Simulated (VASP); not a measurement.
# AlPd (F-43m) in VASP: further runs

The runs below take AlPd through relaxation of cell and atoms, single point, with PBE.

Everything below comes from runs of VASP 6.6.1. Logs are shortened: lines on timing, memory, paths and dates and some standing lists are left out, and cuts for length are marked.

## (1) The cell of the first run

Symmetry: F-43m, No. 216, cubic system. Conventional cell: a = 5.319 Å, b = 5.319 Å, c = 5.319 Å, α = 90.00°, β = 90.00°, γ = 90.00°. Within 3.0 Å of Al (site symmetry -43m) lie 4 Pd at 2.30 Å. Pd (site symmetry -43m) has 4 Al at 2.30 Å within 3.0 Å.

The cell was built from a structure type or drawn by symmetry, and may not be a known phase.

## (2) Relaxation of cell and atoms, PBE

The input, INCAR:

```
PREC = Accurate ; ENCUT = 500
EDIFF = 1E-7 ; ISMEAR = 0
SIGMA = 0.1 ; LREAL = False
LASPH = True ; NELM = 120
ALGO = Normal ; ISIF = 3
LWAVE = False ; LCHARG = False
GGA = PE ; IBRION = 2
NSW = 90 ; EDIFFG = -0.04
GGA_COMPAT = False ; NELMIN = 4
```

The input, KPOINTS:

```
Automatic mesh
0
Gamma
  6 6 6
```

The input, POSCAR:

```
AlPd
1.0
    0.0000000000      2.6594424900      2.6594424900
    2.6594424900      0.0000000000      2.6594424900
    2.6594424900      2.6594424900      0.0000000000
Al Pd
1 1
Direct
    0.7500000000      0.7500000000      0.7500000000
    0.0000000000      0.0000000000      0.0000000000
```

Potentials or basis: VASP PAW PBE potentials, release 64 (Al, Pd).

The run is started by

```bash
$ cat potpaw_PBE.64/Al/POTCAR potpaw_PBE.64/Pd/POTCAR > POTCAR
$ mpirun -np 1 vasp_std > vasp.out
```

OUTCAR:

```text
PREC = Accurate
   ENCUT = 500
   EDIFF = 1E-7
   ISMEAR = 0
   LREAL = False
   LASPH = True
   NELM = 120
   ISIF = 3
   GGA = PE
   IBRION = 2
   NSW = 90
   EDIFFG = -0.04
   NELMIN = 4

 ion  position               nearest neighbor table
   1  0.750  0.750  0.750-   2 2.30   2 2.30   2 2.30   2 2.30
   2  0.000  0.000  0.000-   1 2.30   1 2.30   1 2.30   1 2.30

  LATTYP: Found a face centered cubic cell.
 ALAT       =     5.3188849800

  Lattice vectors:

 A1 = (   0.0000000000,   2.6594424900,   2.6594424900)
 A2 = (   2.6594424900,   0.0000000000,   2.6594424900)
 A3 = (   2.6594424900,   2.6594424900,   0.0000000000)

Analysis of symmetry for initial positions (statically):
=====================================================================
 Subroutine PRICEL returns:
 Original cell was already a primitive cell.

 Routine SETGRP: Setting up the symmetry group for a
 face centered cubic supercell.

 Subroutine GETGRP returns: Found 24 space group operations
 (whereof 24 operations were pure point group operations)
 out of a pool of 48 trial point group operations.

The static configuration has the point symmetry T_d .

Analysis of symmetry for dynamics (positions and initial velocities):
=====================================================================
 Subroutine PRICEL returns:
 Original cell was already a primitive cell.

 Routine SETGRP: Setting up the symmetry group for a
 face centered cubic supercell.

 Subroutine GETGRP returns: Found 24 space group operations
 (whereof 24 operations were pure point group operations)
 out of a pool of 48 trial point group operations.

The dynamic configuration has the point symmetry T_d .

 Subroutine INISYM returns: Found 24 space group operations
 (whereof 24 operations are pure point group operations),
 and found     1 'primitive' translations

----------------------------------------------------------------------------------------

                                     Primitive cell

  volume of cell :      37.6185

  direct lattice vectors                    reciprocal lattice vectors
     0.000000000  2.659442490  2.659442490    -0.188009330  0.188009330  0.188009330
     2.659442490  0.000000000  2.659442490     0.188009330 -0.188009330  0.188009330
     2.659442490  2.659442490  0.000000000     0.188009330  0.188009330 -0.188009330

  length of vectors
     3.761019638  3.761019638  3.761019638     0.325641711  0.325641711  0.325641711

  position of ions in fractional coordinates (direct lattice)
     0.750000000  0.750000000  0.750000000
     0.000000000  0.000000000  0.000000000

  ion indices of the primitive-cell ions
   primitive index   ion index
                 1           1
                 2           2

----------------------------------------------------------------------------------------

 KPOINTS: Automatic mesh

Automatic generation of k-mesh.
 Grid dimensions read from file:
 generate k-points for:    6    6    6

 Generating k-lattice:

  Cartesian coordinates                     Fractional coordinates (reciprocal lattice)
    -0.031334888  0.031334888  0.031334888     0.166666667  0.000000000  0.000000000
     0.031334888 -0.031334888  0.031334888     0.000000000  0.166666667  0.000000000
     0.031334888  0.031334888 -0.031334888     0.000000000  0.000000000  0.166666667

  Length of vectors
     0.054273619  0.054273619  0.054273619

  Shift w.r.t. Gamma in fractional coordinates (k-lattice)
     0.000000000  0.000000000  0.000000000

 Subroutine IBZKPT returns following result:
 ===========================================

 Found     16 irreducible k-points:

 Following reciprocal coordinates:
            Coordinates               Weight
  0.000000  0.000000  0.000000      1.000000
  0.166667  0.000000  0.000000      8.000000
  0.333333  0.000000  0.000000      8.000000
  0.500000  0.000000  0.000000      4.000000
  0.166667  0.166667  0.000000      6.000000
  0.333333  0.166667  0.000000     24.000000
[... 8 lines left out ...]
 -0.333333  0.333333  0.166667     24.000000
 -0.333333  0.500000  0.166667     12.000000
   k-points           NKPTS =     16   k-points in BZ     NKDIM =     16   number of bands    NBANDS=     10
   number of dos      NEDOS =    301   number of ions     NIONS =      2
   total plane-waves  NPLWV =  21952
   dimension x,y,z NGX =    28 NGY =   28 NGZ =   28
   dimension x,y,z NGXF=    56 NGYF=   56 NGZF=   56
   ions per type =               1   1
   NGX,Y,Z   is equivalent  to a cutoff of  12.38, 12.38, 12.38 a.u.
   NGXF,Y,Z  is equivalent  to a cutoff of  24.75, 24.75, 24.75 a.u.
 SYSTEM =  unknown system
   PREC   = accura    normal or accurate (medium, high low for compatibility)
   ISTART =      0    job   : 0-new  1-cont  2-samecut
   ICHARG =      2    charge: 1-file 2-atom 10-const
   ISPIN  =      1    spin polarized calculation?
   LNONCOLLINEAR =      F non collinear calculations
   LSORBIT =      F    spin-orbit coupling
   LASPH  =      T    aspherical Exc in radial PAW
   ENCUT  =  500.0 eV  36.75 Ry    6.06 a.u.   6.86  6.86  6.86*2*pi/ulx,y,z
   NELM   =    120;   NELMIN=  4; NELMDL= -5     # of ELM steps
   EDIFF  = 0.1E-06   stopping-criterion for ELM
   LREAL  =      F    real-space projection
   EDIFFG = -.4E-01   stopping-criterion for IOM
   NSW    =     90    number of steps for IOM
   IBRION =      2    ionic relax: 0-MD 1-quasi-New 2-CG
   NFREE  =      1    steps in history (QN), initial steepest desc. (CG)
   ISIF   =      3    stress and relaxation
   ISYM   =      2    0-nonsym 1-usesym 2-fastsym
   POTIM  = 0.5000    time-step for ionic-motion
   TEBEG  =    0.0;   TEEND  =   0.0 temperature during run
   PSTRESS=    0.0 pullay stress
   NELECT =      13.0000    total number of electrons
   NUPDOWN=      -1.0000    fix difference up-down
   EMIN   =  10.00;   EMAX   =-10.00  energy-range for DOS
   EFERMI =   0.00;   METHOD = LEGACY
   ISMEAR =     0;   SIGMA  =   0.10  broadening in eV -4-tet -1-fermi 0-gaus
   EFERMI_NEDOS =   21; number of points for ismear=-14 and -15
   IALGO  =     38    algorithm
   IMIX   =      4    mixing-type and parameters
     AMIX     =   0.40;   BMIX     =  1.00
     AMIX_MAG =   1.60;   BMIX_MAG =  1.00
  volume/ion in A,a.u.               =      18.81       126.93
  Fermi-wavevector in a.u.,A,eV,Ry     =   1.148829  2.170972 17.957075  1.319808
  Thomas-Fermi vector in A             =   2.285502
   LORBIT       =      0    0 simple, 1 ext, 2 COOP (PROOUT), +10 PAW based schemes
   GGA     = PE    functional components
   LHFCALC =     F    Hartree Fock is set to
   AEXX    =    0.0000 exact exchange contribution
   IVDW    =     0    specifies the selected vdW correction
   LEPSILON=     F    determine dielectric tensor
   LRPA    =     F    only Hartree local field effects (RPA)
 conjugate gradient relaxation of ions
 non-spin polarized calculation
 Gauss-broadening in eV      SIGMA  =   0.10
  energy-cutoff  :      500.00
  volume of cell :       37.62
 maximum number of plane-waves:       982
   NGX = 13   NGY = 13   NGZ = 13

--------------------------------------- Ionic step        1  -------------------------------------------

 number of electron      13.0000002 magnetization

 Free energy of the ion-electron system (eV)
  ---------------------------------------------------
  ext. energy  EPLUGINS =         0.00000000
  ---------------------------------------------------
  free energy    TOTEN  =        -8.84226154 eV

  energy without entropy =       -8.83380602  energy(sigma->0) =       -8.83803378

 E-fermi :   6.5337     XC(G=0): -10.4072

 val. band max:        6.4676851138   @ k =  -0.3333   0.3333   0.0000
 cond. band min:       6.5672055451   @ k =   0.5000   0.3333   0.0000
 fundamental gap:      0.0995204313
 Fermi energy:         6.5337221288

 k-point     1 :       0.0000    0.0000    0.0000
  band No.  band energies     occupation
      1      -1.6206      2.00000
      2       2.3235      2.00000
      3       2.3235      2.00000
      4       2.3235      2.00000
      5       3.2830      2.00000
      6       3.2830      2.00000
      7      14.3205      0.00000
      8      14.3205      0.00000
      9      14.3205      0.00000
     10      15.3761      0.00000

 k-point     2 :       0.1667    0.0000    0.0000
  band No.  band energies     occupation
      1      -1.1892      2.00000
      2       2.2723      2.00000
      3       2.4210      2.00000
      4       2.4210      2.00000
      5       3.2644      2.00000
      6       3.2644      2.00000
      7      10.9563      0.00000
      8      13.4842      0.00000
      9      13.4842      0.00000
     10      15.5132      0.00000

 k-point     3 :       0.3333    0.0000    0.0000
  band No.  band energies     occupation
      1      -0.1373      2.00000
      2       2.4200      2.00000
      3       2.5180      2.00000
      4       2.5180      2.00000
      5       3.3704      2.00000
      6       3.3704      2.00000
      7       7.1647      0.00000
      8      12.3934      0.00000
      9      12.3934      0.00000
     10      14.8419      0.00000
[... 216 lines left out ...]
 VOLUME and BASIS-vectors are now :
 -----------------------------------------------------------------------------
  energy-cutoff  :      500.00
  volume of cell :       48.57
      direct lattice vectors                 reciprocal lattice vectors
     0.000000000  2.895893236  2.895893236    -0.172658299  0.172658299  0.172658299
     2.895893236  0.000000000  2.895893236     0.172658299 -0.172658299  0.172658299
     2.895893236  2.895893236 -0.000000000     0.172658299  0.172658299 -0.172658299

 POSITION                                       TOTAL-FORCE (eV/Angst)
 -----------------------------------------------------------------------------------
      4.34384      4.34384      4.34384         0.000000      0.000000      0.000000
      0.00000      0.00000      0.00000        -0.000000     -0.000000     -0.000000
 -----------------------------------------------------------------------------------
    total drift:                                0.000000      0.000000      0.000000

  FREE ENERGIE OF THE ION-ELECTRON SYSTEM (eV)
  ---------------------------------------------------
  free  energy   TOTEN  =        -9.0464733477 eV

  energy  without entropy=       -9.0359419940  energy(sigma->0) =       -9.04120767

--------------------------------------- Ionic step        3  -------------------------------------------

 number of electron      13.0000005 magnetization

 Free energy of the ion-electron system (eV)
  ---------------------------------------------------
  ext. energy  EPLUGINS =         0.00000000
  ---------------------------------------------------
  free energy    TOTEN  =        -9.12225558 eV

  energy without entropy =       -9.11269708  energy(sigma->0) =       -9.11747633

 E-fermi :   4.8193     XC(G=0):  -9.6674

 val. band max:        4.7250135463   @ k =  -0.3333   0.1667   0.0000
 cond. band min:       4.8481455386   @ k =   0.5000   0.3333   0.0000
 fundamental gap:      0.1231319922
 Fermi energy:         4.8192915907

 k-point     1 :       0.0000    0.0000    0.0000
  band No.  band energies     occupation
      1      -2.4383      2.00000
      2       1.3142      2.00000
      3       1.3142      2.00000
      4       1.3142      2.00000
      5       2.1444      2.00000
      6       2.1444      2.00000
      7      12.1830      0.00000
      8      12.1830      0.00000
      9      12.1830      0.00000
     10      12.3678      0.00000

 k-point     2 :       0.1667    0.0000    0.0000
  band No.  band energies     occupation
      1      -2.0679      2.00000
      2       1.2749      2.00000
      3       1.3935      2.00000
      4       1.3935      2.00000
      5       2.1308      2.00000
      6       2.1308      2.00000
      7       8.8107      0.00000
      8      11.0302      0.00000
      9      11.0302      0.00000
     10      12.8487      0.00000

 k-point     3 :       0.3333    0.0000    0.0000
  band No.  band energies     occupation
      1      -1.1579      2.00000
      2       1.4116      2.00000
      3       1.4836      2.00000
      4       1.4836      2.00000
      5       2.2040      2.00000
      6       2.2040      2.00000
      7       5.4115      0.00000
      8      10.0271      0.00000
      9      10.0271      0.00000
     10      12.4262      0.00000
[... 180 lines left out ...]
 VOLUME and BASIS-vectors are now :
 -----------------------------------------------------------------------------
  energy-cutoff  :      500.00
  volume of cell :       44.22
      direct lattice vectors                 reciprocal lattice vectors
     0.000000000  2.806680903  2.806680903    -0.178146365  0.178146365  0.178146365
     2.806680903  0.000000000  2.806680903     0.178146365 -0.178146365  0.178146365
     2.806680903  2.806680903 -0.000000000     0.178146365  0.178146365 -0.178146365

 POSITION                                       TOTAL-FORCE (eV/Angst)
 -----------------------------------------------------------------------------------
      4.21002      4.21002      4.21002         0.000000      0.000000      0.000000
      0.00000      0.00000      0.00000        -0.000000     -0.000000     -0.000000
 -----------------------------------------------------------------------------------
    total drift:                                0.000001      0.000001      0.000001

  FREE ENERGIE OF THE ION-ELECTRON SYSTEM (eV)
  ---------------------------------------------------
  free  energy   TOTEN  =        -9.1222555756 eV

  energy  without entropy=       -9.1126970815  energy(sigma->0) =       -9.11747633

 reached required accuracy - stopping structural energy minimisation
```

Run time: 19 s. Hardware: 1 thread of Intel Xeon 6975P-C, shared host; peak memory 0.16 GiB.

Results:

- Free energy: -9.1223 eV
- Relaxed volume: 22.11 Å³/atom
- Relaxed cell: a = 3.969 Å, b = 3.969 Å, c = 3.969 Å, α = 60.00°, β = 60.00°, γ = 60.00°
- Space group after relaxing (to 0.1 Å): F-43m (No. 216)
- Energy gained by relaxing: 140.0 meV/atom
- Ionic steps: 3
- Pressure after relaxing: 0.0 GPa
- Band gap on the k mesh: zero (an odd number of electrons rules out a gap without spin polarisation)

Step by step:
```
step  energy change (eV)  largest force (eV/Å)  pressure (GPa)  volume (Å³)
   1              0.0000                0.0000           15.70        37.62
   2             -0.2042                0.0000           -5.14        48.57
   3             -0.2800                0.0000            0.03        44.22
```

Final structure:
```cif
data_structure
_symmetry_space_group_name_H-M 'P 1'
_symmetry_Int_Tables_number 1
_cell_length_a 3.9692
_cell_length_b 3.9692
_cell_length_c 3.9692
_cell_angle_alpha 60.000
_cell_angle_beta 60.000
_cell_angle_gamma 60.000
_cell_volume 44.22
loop_
_atom_site_label
_atom_site_type_symbol
_atom_site_fract_x
_atom_site_fract_y
_atom_site_fract_z
_atom_site_occupancy
Al1 Al 0.75000 0.75000 0.75000 1
Pd1 Pd 0.00000 0.00000 0.00000 1
```

Caveat: the volume moved by over 15 % at a fixed basis, so the end points are rough.

(Continued in part 2 of 2.)

The gap in the log of VASP goes by the Fermi energy; the results here count the filled bands.